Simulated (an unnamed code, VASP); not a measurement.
# Zr23Si7O60 (glassy 77ZrO2-23SiO2 (mol %)) in two plane-wave programs

Aim: how closely do two programs agree when they are given the same cell, functional and k mesh? Of the first pair: The structure shown is the start of the unnamed-code relaxation below; VASP solves that cell, so the two are compared at the walk's first step.

Main program and level: unnamed code; plane waves, with VASP 6.6.1 beside it; PBEsol.

**1. The starting structure**

The cell holds 90 atoms: 23 Zr, 7 Si and 60 O. Its edges and angles: a = 10.551 Å, b = 10.551 Å, c = 10.551 Å, α = 90.0°, β = 90.0°, γ = 90.0°. As first built, before any earlier steps moved the atoms or strained the cell (in the runner's words): 90 atoms (23 Zr, 7 Si, 60 O) placed at random at 4.39 g/cm^3, melted at 4000 K for 10 ps at fixed volume with the Morse and Coulomb pair potential with partial charges (Pedone, Malavasi, Menziani, Cormack and Segre, J. Phys. Chem. B 110, 11780 (2006)). Quenched from 1800 K to 300 K at 50 K/ps and fixed volume, held 10 ps at zero pressure, then minimised at fixed cell.

**2. The unnamed code: relaxation, PBEsol**

The unnamed code runs on its PAW soft_1 files.

The two programs are compared at the cell with which this relaxation starts, whose forces are those of its first step.

input.yaml reads:

```yaml
crystal:
  lattice:
    - [10.5509, 0.0, 0.0]
    - [0.0, 10.5509, 0.0]
    - [0.0, 0.0, 10.5509]
  atoms:
    - { symbol: Zr, position: [0.13118312181899175, 0.6635452899752627, 0.1839369153342369] }
    - { symbol: Zr, position: [0.9755565875896842, 0.19603067036935234, 0.31898700584784234] }
    - { symbol: Zr, position: [0.23314598754608612, 0.5175008767024614, 0.5004691542901554] }
    - { symbol: Zr, position: [0.4263617321745064, 0.6594698082628022, 0.27600489057805494] }
    - { symbol: Zr, position: [0.0842771706679051, 0.9939341667535471, 0.11319413509747982] }
    - { symbol: Zr, position: [0.6288183946393199, 0.601199897639064, 0.5169701162933967] }
    - { symbol: Zr, position: [0.38521832260755007, 0.6120710081604414, 0.7502393160773014] }
    - { symbol: Zr, position: [0.9431422911789515, 0.3549649792908662, 0.6223071017638305] }
    - { symbol: Zr, position: [0.9201584698935636, 0.705238415680179, 0.6183548322891886] }
    - { symbol: Zr, position: [0.9259968343932744, 0.7511302353353742, 0.9693296306476225] }
    - { symbol: Zr, position: [0.6559345648238539, 0.8248490650086722, 0.7471021429451515] }
    - { symbol: Zr, position: [0.35701219801154405, 0.41465656958174185, 0.054857879422608495] }
    - { symbol: Zr, position: [0.38985299832241793, 0.8427622288146034, 0.9917353022017078] }
    - { symbol: Zr, position: [0.4313660446028301, 0.9320152783174895, 0.5076438976769754] }
    - { symbol: Zr, position: [0.7898852230615397, 0.04459335222587646, 0.5433944023732572] }
    - { symbol: Zr, position: [0.1740799363087509, 0.8417386194542645, 0.7138822280563742] }
    - { symbol: Zr, position: [0.8049739832620914, 0.6062895108474158, 0.27900937360793865] }
    - { symbol: Zr, position: [0.4666805675345231, 0.09961235534409386, 0.7503530504506725] }
    - { symbol: Zr, position: [0.05917978561070619, 0.3881469827218531, 0.04066951634457724] }
    - { symbol: Zr, position: [0.6044981944668227, 0.6116160706669573, 0.9912424532504337] }
    - { symbol: Zr, position: [0.9709408676037116, 0.1481484991801647, 0.8416912301320265] }
    - { symbol: Zr, position: [0.7714981660332294, 0.34797979319299777, 0.03783563487475002] }
    - { symbol: Zr, position: [0.6402297434342094, 0.8609312949606195, 0.24968486100711784] }
    - { symbol: Si, position: [0.4123913599787695, 0.2305774862807912, 0.44003829057236826] }
    - { symbol: Si, position: [0.22932640817371028, 0.33039835464273193, 0.7763887440881819] }
    - { symbol: Si, position: [0.09398250386222977, 0.9194571079244425, 0.4297168961889507] }
    - { symbol: Si, position: [0.6364101640618335, 0.39966258802566607, 0.7453203044290061] }
    - { symbol: Si, position: [0.6835341060952146, 0.31062752940507443, 0.3519794519898776] }
    - { symbol: Si, position: [0.31128150205195765, 0.11881450871489636, 0.19457107924442466] }
    - { symbol: Si, position: [0.8029741538636513, 0.041920594451658154, 0.06793733236027258] }
    - { symbol: O, position: [0.7387616222312788, 0.6534703200674824, 0.6799893847918187] }
    - { symbol: O, position: [0.979082353164185, 0.03204465969727701, 0.44125145722165876] }
    - { symbol: O, position: [0.02998796311215157, 0.3172620345183823, 0.4556862447753272] }
    - { symbol: O, position: [0.7962448701058676, 0.16071614743765933, 0.9737084040224057] }
    - { symbol: O, position: [0.6205726525699229, 0.00610374470424324, 0.6650807040157711] }
    - { symbol: O, position: [0.8753945161076306, 0.16866807570918121, 0.6714024396023087] }
    - { symbol: O, position: [0.31316759707702657, 0.7055985745291871, 0.1177435100323195] }
    - { symbol: O, position: [0.5145722165881583, 0.728923598934688, 0.8482120008719636] }
    - { symbol: O, position: [0.442654181159901, 0.561658247163749, 0.4501985612601768] }
    - { symbol: O, position: [0.9285369020652267, 0.32520448492545656, 0.17065842724317357] }
    - { symbol: O, position: [0.42787819048611964, 0.13170440436360878, 0.5539811769612071] }
    - { symbol: O, position: [0.2915580661365381, 0.9906263920613407, 0.10455980058573201] }
    - { symbol: O, position: [0.6214920054213384, 0.6760845046394146, 0.32236112559118174] }
    - { symbol: O, position: [0.39133154517624086, 0.12925911533613244, 0.3200485266659716] }
    - { symbol: O, position: [0.009430475125344758, 0.7397852315916177, 0.7896198428570075] }
    - { symbol: O, position: [0.007373778540219317, 0.58039598517662, 0.03264176515747472] }
    - { symbol: O, position: [0.2634656759139031, 0.6849273521690092, 0.6162128349240349] }
    - { symbol: O, position: [0.8151437318143476, 0.7779810253153758, 0.17562482821370687] }
    - { symbol: O, position: [0.023021732743178307, 0.5344852097925296, 0.5990768560028055] }
    - { symbol: O, position: [0.5381626211981916, 0.7745310826564559, 0.5854382090627339] }
    - { symbol: O, position: [0.4372233648314362, 0.5148091631993479, 0.9133912746779895] }
    - { symbol: O, position: [0.09073159635670891, 0.28359666000056866, 0.7344586717720762] }
    - { symbol: O, position: [0.6714119174667563, 0.44258783610876795, 0.892483105706622] }
    - { symbol: O, position: [0.9011553516761602, 0.9550180553317726, 0.9818593674473268] }
    - { symbol: O, position: [0.21140376650333148, 0.3925921011477694, 0.9182344634107042] }
    - { symbol: O, position: [0.8260148423357249, 0.883697125363713, 0.6548066989545915] }
    - { symbol: O, position: [0.4980428209915742, 0.9796415471665924, 0.9012501303206362] }
    - { symbol: O, position: [0.542446615928499, 0.7677733653053294, 0.10169748552256205] }
    - { symbol: O, position: [0.30771782501966655, 0.3358576045645395, 0.4472509454169786] }
    - { symbol: O, position: [0.7238245078618885, 0.45595162497985947, 0.38824176136632893] }
    - { symbol: O, position: [0.3221336568444398, 0.2196874200305187, 0.7953160393900045] }
    - { symbol: O, position: [0.7577363068553393, 0.4004397729103678, 0.6545981859367447] }
    - { symbol: O, position: [0.9923703191196959, 0.5848221478736411, 0.29113156223639686] }
    - { symbol: O, position: [0.07450549242244738, 0.17044043636087916, 0.007951928271521861] }
    - { symbol: O, position: [0.35165720459865984, 0.23366727009070315, 0.11078675752779384] }
    - { symbol: O, position: [0.08879811200940203, 0.8112862409841813, 0.05466832213365684] }
    - { symbol: O, position: [0.15520950819361382, 0.1320835189415121, 0.24322095745386646] }
    - { symbol: O, position: [0.19943322370603456, 0.46606450634543023, 0.15404373086656115] }
    - { symbol: O, position: [0.6705968211242642, 0.965273104664057, 0.4108085566160232] }
    - { symbol: O, position: [0.4899108132955482, 0.5164583116132273, 0.15146575173681867] }
    - { symbol: O, position: [0.24082305774862808, 0.6409121496744353, 0.3466149807125458] }
    - { symbol: O, position: [0.08874124482271654, 0.8741908273227875, 0.28535006492337145] }
    - { symbol: O, position: [0.2761091470869783, 0.4478670066060715, 0.689429337781611] }
    - { symbol: O, position: [0.7913827256442578, 0.21184922613236784, 0.41116871546503136] }
    - { symbol: O, position: [0.6781885905467779, 0.003279341098863604, 0.12678539271531336] }
    - { symbol: O, position: [0.7427897146215015, 0.7421831312968562, 0.9136850884758646] }
    - { symbol: O, position: [0.9079509804850772, 0.06635452899752627, 0.18286591665166005] }
    - { symbol: O, position: [0.7502772275350917, 0.5335374233477712, 0.10488204797694983] }
    - { symbol: O, position: [0.5774768029267645, 0.263740533982883, 0.7597077026604364] }
    - { symbol: O, position: [0.6783402363779393, 0.29280914424361904, 0.20221971585362386] }
    - { symbol: O, position: [0.05824147703039551, 0.825332436095499, 0.5446739140736809] }
    - { symbol: O, position: [0.8124046289889961, 0.6876380214010179, 0.45755338407150103] }
    - { symbol: O, position: [0.5520382147494526, 0.2866959216749282, 0.41737671667819803] }
    - { symbol: O, position: [0.4519235325896369, 0.8509605815617626, 0.32940317887573567] }
    - { symbol: O, position: [0.2771706679051076, 0.7505426077396241, 0.8562207963301708] }
    - { symbol: O, position: [0.923011307092286, 0.3489844468244415, 0.9040271446037778] }
    - { symbol: O, position: [0.2352311177245543, 0.9548190201783733, 0.4653726222407567] }
    - { symbol: O, position: [0.5410723255835995, 0.502952354775422, 0.6778094759688748] }
    - { symbol: O, position: [0.3517709389720308, 0.9384033589551601, 0.6919788833180108] }
    - { symbol: O, position: [0.08929096096067635, 0.0015922812271938886, 0.7893828962458178] }
kpoints:
  mp_grid:
    grid: [1, 1, 1]
hamiltonian:
  xc: pbesol
  pseudopotentials:
    kind: paw
    xc_functional: pbe
    paw:
      folder: "./paw"
scf:
  occupations:
    method: fixed
relax:
  f_tol: 0.05
  max_steps: 150
  cell: {}
output:
  forces: true
```

Started as:

```sh
python study.py
```

This run, without the script's others, took 2 min on 4 threads of Intel Xeon Platinum 8488C (Sapphire Rapids), shared host.

**3. VASP: single point, PBEsol, start cell, pair 1**

The same cell, functional and mesh now go to VASP, with its own data sets.

Lines of VASP's logs that name or quote its potential files are left out.

INCAR reads:

```
SYSTEM = Zr23Si7O60
PREC = Accurate
ENCUT = 520
EDIFF = 1E-06
NELM = 120
ISMEAR = 0
SIGMA = 0.01
LREAL = Auto
ALGO = Normal
GGA = PS
NBANDS = 400
LASPH = .TRUE.
LORBIT = 11
LWAVE = .FALSE.
LCHARG = .FALSE.
ISIF = 2
GGA_COMPAT = .FALSE.
EFERMI = MIDGAP
NCORE = 2
```

POSCAR reads:

```
Zr23Si7O60
1.0
   10.5509000000      0.0000000000      0.0000000000
    0.0000000000     10.5509000000      0.0000000000
    0.0000000000      0.0000000000     10.5509000000
Zr Si O
23 7 60
Direct
    0.1311831218      0.6635452900      0.1839369153
    0.9755565876      0.1960306704      0.3189870058
    0.2331459875      0.5175008767      0.5004691543
    0.4263617322      0.6594698083      0.2760048906
    0.0842771707      0.9939341668      0.1131941351
    0.6288183946      0.6011998976      0.5169701163
    0.3852183226      0.6120710082      0.7502393161
    0.9431422912      0.3549649793      0.6223071018
    0.9201584699      0.7052384157      0.6183548323
    0.9259968344      0.7511302353      0.9693296306
    0.6559345648      0.8248490650      0.7471021429
    0.3570121980      0.4146565696      0.0548578794
    0.3898529983      0.8427622288      0.9917353022
    0.4313660446      0.9320152783      0.5076438977
    0.7898852231      0.0445933522      0.5433944024
    0.1740799363      0.8417386195      0.7138822281
    0.8049739833      0.6062895108      0.2790093736
    0.4666805675      0.0996123553      0.7503530505
    0.0591797856      0.3881469827      0.0406695163
    0.6044981945      0.6116160707      0.9912424533
    0.9709408676      0.1481484992      0.8416912301
    0.7714981660      0.3479797932      0.0378356349
    0.6402297434      0.8609312950      0.2496848610
    0.4123913600      0.2305774863      0.4400382906
    0.2293264082      0.3303983546      0.7763887441
    0.0939825039      0.9194571079      0.4297168962
    0.6364101641      0.3996625880      0.7453203044
    0.6835341061      0.3106275294      0.3519794520
    0.3112815021      0.1188145087      0.1945710792
    0.8029741539      0.0419205945      0.0679373324
    0.7387616222      0.6534703201      0.6799893848
    0.9790823532      0.0320446597      0.4412514572
    0.0299879631      0.3172620345      0.4556862448
    0.7962448701      0.1607161474      0.9737084040
    0.6205726526      0.0061037447      0.6650807040
    0.8753945161      0.1686680757      0.6714024396
    0.3131675971      0.7055985745      0.1177435100
    0.5145722166      0.7289235989      0.8482120009
    0.4426541812      0.5616582472      0.4501985613
    0.9285369021      0.3252044849      0.1706584272
    0.4278781905      0.1317044044      0.5539811770
    0.2915580661      0.9906263921      0.1045598006
    0.6214920054      0.6760845046      0.3223611256
    0.3913315452      0.1292591153      0.3200485267
    0.0094304751      0.7397852316      0.7896198429
    0.0073737785      0.5803959852      0.0326417652
    0.2634656759      0.6849273522      0.6162128349
    0.8151437318      0.7779810253      0.1756248282
    0.0230217327      0.5344852098      0.5990768560
    0.5381626212      0.7745310827      0.5854382091
    0.4372233648      0.5148091632      0.9133912747
    0.0907315964      0.2835966600      0.7344586718
    0.6714119175      0.4425878361      0.8924831057
    0.9011553517      0.9550180553      0.9818593674
    0.2114037665      0.3925921011      0.9182344634
    0.8260148423      0.8836971254      0.6548066990
    0.4980428210      0.9796415472      0.9012501303
    0.5424466159      0.7677733653      0.1016974855
    0.3077178250      0.3358576046      0.4472509454
    0.7238245079      0.4559516250      0.3882417614
    0.3221336568      0.2196874200      0.7953160394
    0.7577363069      0.4004397729      0.6545981859
    0.9923703191      0.5848221479      0.2911315622
    0.0745054924      0.1704404364      0.0079519283
    0.3516572046      0.2336672701      0.1107867575
    0.0887981120      0.8112862410      0.0546683221
    0.1552095082      0.1320835189      0.2432209575
    0.1994332237      0.4660645063      0.1540437309
    0.6705968211      0.9652731047      0.4108085566
    0.4899108133      0.5164583116      0.1514657517
    0.2408230577      0.6409121497      0.3466149807
    0.0887412448      0.8741908273      0.2853500649
    0.2761091471      0.4478670066      0.6894293378
    0.7913827256      0.2118492261      0.4111687155
    0.6781885905      0.0032793411      0.1267853927
    0.7427897146      0.7421831313      0.9136850885
    0.9079509805      0.0663545290      0.1828659167
    0.7502772275      0.5335374233      0.1048820480
    0.5774768029      0.2637405340      0.7597077027
    0.6783402364      0.2928091442      0.2022197159
    0.0582414770      0.8253324361      0.5446739141
    0.8124046290      0.6876380214      0.4575533841
    0.5520382147      0.2866959217      0.4173767167
    0.4519235326      0.8509605816      0.3294031789
    0.2771706679      0.7505426077      0.8562207963
    0.9230113071      0.3489844468      0.9040271446
    0.2352311177      0.9548190202      0.4653726222
    0.5410723256      0.5029523548      0.6778094760
    0.3517709390      0.9384033590      0.6919788833
    0.0892909610      0.0015922812      0.7893828962
```

KPOINTS reads:

```
Automatic mesh
0
Gamma
1 1 1
0 0 0
```

Potentials, in the order of the species: Zr_sv, Si and O (PBE family, release 64).

Started as:

```sh
mpirun -np 8 vasp_gam
```

The program printed:

```text
[banner, memory and clock lines left out]
running    8 mpi-ranks, on    1 nodes
[...]
|                                                                             |
|               ----> ADVICE to this user running VASP <----                  |
|                                                                             |
|     You enforced a specific xc type in the INCAR file but a different       |
|     [... a line on the potential file left out ...]
|     I HOPE YOU KNOW WHAT YOU ARE DOING!                                     |
|                                                                             |

 LDA part: xc-table for (Slater+PW92), standard interpolation
 POSCAR, INCAR and KPOINTS ok, starting setup
[...]
entering main loop
       N       E                     dE             d eps       ncg     rms          rms(c)
DAV:   1     0.860568082272E+04    0.86057E+04   -0.41492E+05   800   0.174E+03
DAV:   2    -0.129662942565E+03   -0.87353E+04   -0.84159E+04   960   0.505E+02
DAV:   3    -0.943390656505E+03   -0.81373E+03   -0.80922E+03   976   0.155E+02
DAV:   4    -0.996257191114E+03   -0.52867E+02   -0.52794E+02  1400   0.322E+01
[...]
DAV:  17    -0.845274898545E+03   -0.96707E-05   -0.17761E-05   832   0.835E-03    0.495E-03
DAV:  18    -0.845274900080E+03   -0.15347E-05   -0.57773E-06   848   0.481E-03    0.245E-03
DAV:  19    -0.845274900052E+03    0.27925E-07   -0.10064E-06   576   0.206E-03
   1 F= -.84527490E+03 E0= -.84527490E+03  d E =0.000000E+00
```

Parts of OUTCAR (step 3):

```text
  FREE ENERGIE OF THE ION-ELECTRON SYSTEM (eV)
  ---------------------------------------------------
  free  energy   TOTEN  =      -845.2749000522 eV

  energy  without entropy=     -845.2749000522  energy(sigma->0) =     -845.27490005

[... 1 further part left out ...]
```

The run ends at a pressure of -2.56 GPa, with forces up to 3.7 eV/Å.

**4. Side by side**

Known differences besides the potentials themselves: fixed occupations in the unnamed code, narrow Gaussian smearing in VASP; the unnamed code makes its cores anew for this functional, VASP keeps those of its PBE data sets; the unnamed code takes its cutoff from its data sets, VASP runs at 520 eV. Total energies have different zeros and are not compared.

Forces on 7 of the 90 atoms, those with the largest forces and the largest differences (eV/Å; atoms numbered as in POSCAR):

| atom | unnamed code x, y, z | VASP x, y, z |
| --- | --- | --- |
| Zr17 | 2.824, 0.553, -0.665 | 2.801, 0.531, -0.665 |
| Si30 | 3.138, 0.181, -0.259 | 3.155, 0.183, -0.264 |
| O59 | -1.460, 1.820, 0.449 | -1.536, 1.907, 0.456 |
| O61 | 1.673, -2.058, -0.034 | 1.753, -2.149, -0.022 |
| O65 | 0.746, 1.900, -1.595 | 0.774, 1.975, -1.654 |
| O75 | -3.226, -1.180, 1.115 | -3.339, -1.210, 1.156 |
| O87 | 2.172, 0.194, 0.777 | 2.277, 0.219, 0.803 |

The forces differ by 29 meV/Å r.m.s., which is 3.7 % of the r.m.s. force of 0.778 eV/Å (both taken over all components).

**5. The unnamed code: relaxation, PBEsol**

This run makes the geometry at which the two programs are then compared. The cell compared in this pair holds 1144.78 Å³, against 1174.54 Å³ for the pair before.

The structure compared here is the end of the unnamed-code relaxation.

This is the run of step 2 again, met here at its other cell.

[end of part 1 of 2]

[Lines on the potential files, build, host, timing and source positions are cut from VASP's logs without a mark.]

[Logs are printed without paths, hosts, clocks, repeated set-up lines and the standing remarks that a program may print on its own settings, such as how far it seeks lower states.]

[Hosts, paths, dates, database ids (printed as entryN), source tags and the programs' standing remarks are cut or masked in the printed files.]

[VASP runs that did not converge can be left out without a line of their own.]
